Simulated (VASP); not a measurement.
# TiOs (Pm-3m) in VASP: relaxation of cell and atoms with r2SCAN

Aim: the relaxation of cell and atoms of TiOs with r2SCAN.

All numbers are computed with VASP 6.6.1; they aren't measurements. Logs are shortened: lines on timing, memory, paths and dates and some standing lists are left out, and cuts for length are marked.

## Step 1: Starting point

The structure is cubic, space group Pm-3m (No. 221). Conventional cell: a = 3.080 Å, b = 3.080 Å, c = 3.080 Å, α = 90.00°, β = 90.00°, γ = 90.00°. Ti (site symmetry m-3m) has 8 Os at 2.67 Å as nearest neighbours. Os (site symmetry m-3m) has 8 Ti at 2.67 Å as nearest neighbours.

## Step 2: Relaxation of cell and atoms, r2SCAN

Contents of POSCAR:

```
TiOs
1.0
    3.0800000000      0.0000000000      0.0000000000
    0.0000000000      3.0800000000      0.0000000000
    0.0000000000      0.0000000000      3.0800000000
Ti Os
1 1
Direct
    0.5000000000      0.5000000000      0.5000000000
    0.0000000000      0.0000000000      0.0000000000
```

Contents of INCAR.step1:

```
PREC = Accurate ; ENCUT = 600
ISMEAR = 0 ; SIGMA = 0.1
LREAL = False ; LASPH = True
NELM = 100 ; GGA = PE
ALGO = Normal ; EDIFF = 1E-4
LWAVE = True ; LCHARG = False
```

Contents of INCAR.step2:

```
PREC = Accurate ; ENCUT = 600
EDIFF = 1E-6 ; ISMEAR = 0
SIGMA = 0.1 ; LREAL = False
LASPH = True ; NELM = 100
ALGO = Normal ; ISIF = 3
LWAVE = False ; LCHARG = False
METAGGA = R2SCAN ; LMIXTAU = True
IBRION = 2 ; NSW = 100
EDIFFG = -0.005 ; ISTART = 1
```

Contents of KPOINTS:

```
regular mesh
0
Gamma
  14 14 14
```

Potentials or basis: VASP PAW PBE potentials, release 64 (Ti_sv, Os).

The run is started by

```sh
cat potpaw_PBE.64/Ti_sv/POTCAR potpaw_PBE.64/Os/POTCAR > POTCAR
cp INCAR.step1 INCAR
mpirun -np 1 vasp_std > vasp.out
cp INCAR.step2 INCAR
mpirun -np 1 vasp_std > vasp.out
```

OUTCAR:

```text
PREC = Accurate
   ENCUT = 600
   EDIFF = 1E-6
   ISMEAR = 0
   LREAL = False
   LASPH = True
   NELM = 100
   ISIF = 3
   METAGGA = R2SCAN
   IBRION = 2
   NSW = 100
   EDIFFG = -0.005
   ISTART = 1

 ion  position               nearest neighbor table
   1  0.500  0.500  0.500-   2 2.67   2 2.67   2 2.67   2 2.67   2 2.67   2 2.67   2 2.67   2 2.67

   2  0.000  0.000  0.000-   1 2.67   1 2.67   1 2.67   1 2.67   1 2.67   1 2.67   1 2.67   1 2.67

  LATTYP: Found a simple cubic cell.
 ALAT       =     3.0800000000

  Lattice vectors:

 A1 = (   3.0800000000,   0.0000000000,   0.0000000000)
 A2 = (   0.0000000000,   3.0800000000,   0.0000000000)
 A3 = (   0.0000000000,   0.0000000000,   3.0800000000)

Analysis of symmetry for initial positions (statically):
=====================================================================
 Subroutine PRICEL returns:
 Original cell was already a primitive cell.

 Routine SETGRP: Setting up the symmetry group for a
 simple cubic supercell.

 Subroutine GETGRP returns: Found 48 space group operations
 (whereof 48 operations were pure point group operations)
 out of a pool of 48 trial point group operations.

The static configuration has the point symmetry O_h .

Analysis of symmetry for dynamics (positions and initial velocities):
=====================================================================
 Subroutine PRICEL returns:
 Original cell was already a primitive cell.

 Routine SETGRP: Setting up the symmetry group for a
 simple cubic supercell.

 Subroutine GETGRP returns: Found 48 space group operations
 (whereof 48 operations were pure point group operations)
 out of a pool of 48 trial point group operations.

The dynamic configuration has the point symmetry O_h .

 Subroutine INISYM returns: Found 48 space group operations
 (whereof 48 operations are pure point group operations),
 and found     1 'primitive' translations

----------------------------------------------------------------------------------------

                                     Primitive cell

  volume of cell :      29.2181

  direct lattice vectors                    reciprocal lattice vectors
     3.080000000  0.000000000  0.000000000     0.324675325  0.000000000  0.000000000
     0.000000000  3.080000000  0.000000000     0.000000000  0.324675325  0.000000000
     0.000000000  0.000000000  3.080000000     0.000000000  0.000000000  0.324675325

  length of vectors
     3.080000000  3.080000000  3.080000000     0.324675325  0.324675325  0.324675325

  position of ions in fractional coordinates (direct lattice)
[... 101 lines left out ...]
  Fermi-wavevector in a.u.,A,eV,Ry     =   1.442782  2.726463 28.322167  2.081621
  Thomas-Fermi vector in A             =   2.561264
   LORBIT       =      0    0 simple, 1 ext, 2 COOP (PROOUT), +10 PAW based schemes
   METAGGA = R2SCAN    functional components
   LHFCALC =     F    Hartree Fock is set to
   AEXX    =    0.0000 exact exchange contribution
   IVDW    =     0    specifies the selected vdW correction
   LEPSILON=     F    determine dielectric tensor
   LRPA    =     F    only Hartree local field effects (RPA)
 conjugate gradient relaxation of ions
 non-spin polarized calculation
 Gauss-broadening in eV      SIGMA  =   0.10
  energy-cutoff  :      600.00
  volume of cell :       29.22
 maximum number of plane-waves:       992
 NGX is ok and might be reduce to    28
   NGX = 13   NGY = 13   NGZ = 13

--------------------------------------- Ionic step        1  -------------------------------------------

 number of electron      19.9999997 magnetization

 Free energy of the ion-electron system (eV)
  ---------------------------------------------------
  ext. energy  EPLUGINS =         0.00000000
  ---------------------------------------------------
  free energy    TOTEN  =       -67.62366321 eV

  energy without entropy =      -67.62206295  energy(sigma->0) =      -67.62286308

------------------------ aborting loop because EDIFF is reached ----------------------------------------

  FORCE on cell =-STRESS in cart. coord.  units (eV):
  Direction    XX          YY          ZZ          XY          YZ          ZX
  --------------------------------------------------------------------------------------
  -------------------------------------------------------------------------------------
  Total        0.2089522      0.2089522      0.2089522      0.0000000      0.0000000      0.0000000
  in kB       11.4579085     11.4579085     11.4579085      0.0000000      0.0000000      0.0000000
  external PRESSURE =      11.4579085 kB  Pullay stress =       0.0000000 kB
[... 59 lines left out ...]
--------------------------------------- Ionic step        3  -------------------------------------------

 number of electron      19.9999996 magnetization

 Free energy of the ion-electron system (eV)
  ---------------------------------------------------
  ext. energy  EPLUGINS =         0.00000000
  ---------------------------------------------------
  free energy    TOTEN  =       -67.62409710 eV

  energy without entropy =      -67.62250927  energy(sigma->0) =      -67.62330318

 E-fermi :   9.2561     XC(G=0): -14.2176

 val. band max:        9.2206284976   @ k =   0.4286   0.0714   0.0714
 cond. band min:       9.3656922397   @ k =   0.5000   0.5000   0.1429
 fundamental gap:      0.1450637421
 Fermi energy:         9.2560535724

 k-point     1 :       0.0000    0.0000    0.0000
  band No.  band energies     occupation
      1     -50.1332      2.00000
      2     -25.2260      2.00000
      3     -25.2260      2.00000
      4     -25.2260      2.00000
      5       0.3210      2.00000
      6       3.8729      2.00000
      7       3.8729      2.00000
      8       7.8604      2.00000
      9       7.8604      2.00000
     10       7.8604      2.00000
     11      11.3776      0.00000
     12      11.3776      0.00000
     13      13.0550      0.00000
     14      13.0550      0.00000
[... 377 lines left out ...]
      1     -50.1043      2.00000
      2     -25.4110      2.00000
      3     -25.3015      2.00000
      4     -25.2122      2.00000
      5       3.1514      2.00000
      6       4.9043      2.00000
      7       6.0332      2.00000
      8       6.7535      2.00000
      9       7.2820      2.00000
     10       7.6358      2.00000
     11      10.0452      0.00000
     12      10.5287      0.00000
     13      11.2892      0.00000
     14      11.7743      0.00000

 [... further k-points ...]
[... 5 lines left out ...]
  --------------------------------------------------------------------------------------
  -------------------------------------------------------------------------------------
  Total        0.0008903      0.0008903      0.0008903      0.0000000      0.0000000      0.0000000
  in kB        0.0486155      0.0486155      0.0486155      0.0000000      0.0000000      0.0000000
  external PRESSURE =       0.0486155 kB  Pullay stress =       0.0000000 kB
[... 17 lines left out ...]
  FREE ENERGIE OF THE ION-ELECTRON SYSTEM (eV)
  ---------------------------------------------------
  free  energy   TOTEN  =       -67.6240970986 eV

  energy  without entropy=      -67.6225092679  energy(sigma->0) =      -67.62330318

 reached required accuracy - stopping structural energy minimisation
```

Run time: 4.5 min. Hardware: 1 thread of Intel Xeon 6975P-C (Granite Rapids), shared host; peak memory 0.23 GiB.

Results:

```
Free energy                            : -67.6241 eV
Relaxed volume                         : 14.67 Å³/atom
Relaxed cell                           : a = 3.084 Å, b = 3.084 Å, c = 3.084 Å, α = 90.00°, β = 90.00°, γ = 90.00°
Space group after relaxing (to 0.05 Å) : Pm-3m (No. 221)
Energy gained by relaxing              : 0.2 meV/atom
Ionic steps                            : 3
Pressure after relaxing                : 0.0 GPa
Band gap on the k mesh                 : none (metal or under the smearing width)
```

Step by step:
```tsv
step	energy change (eV)	largest force (eV/Å)	pressure (GPa)	volume (Å³)
1	0.0000	0.0000	1.15	29.22
2	0.0024	0.0000	-2.78	29.66
3	-0.0004	0.0000	0.00	29.34
```

Final structure:
```yaml
crystal:
  lattice:
    - [3.08431, 0.00000, 0.00000]
    - [0.00000, 3.08431, 0.00000]
    - [0.00000, 0.00000, 3.08431]
  atoms:
    - { symbol: Ti, position: [0.50000, 0.50000, 0.50000] }
    - { symbol: Os, position: [0.00000, 0.00000, 0.00000] }
```

Caveat: the PAW data sets were made with another functional, which shifts forces and pressure a little.
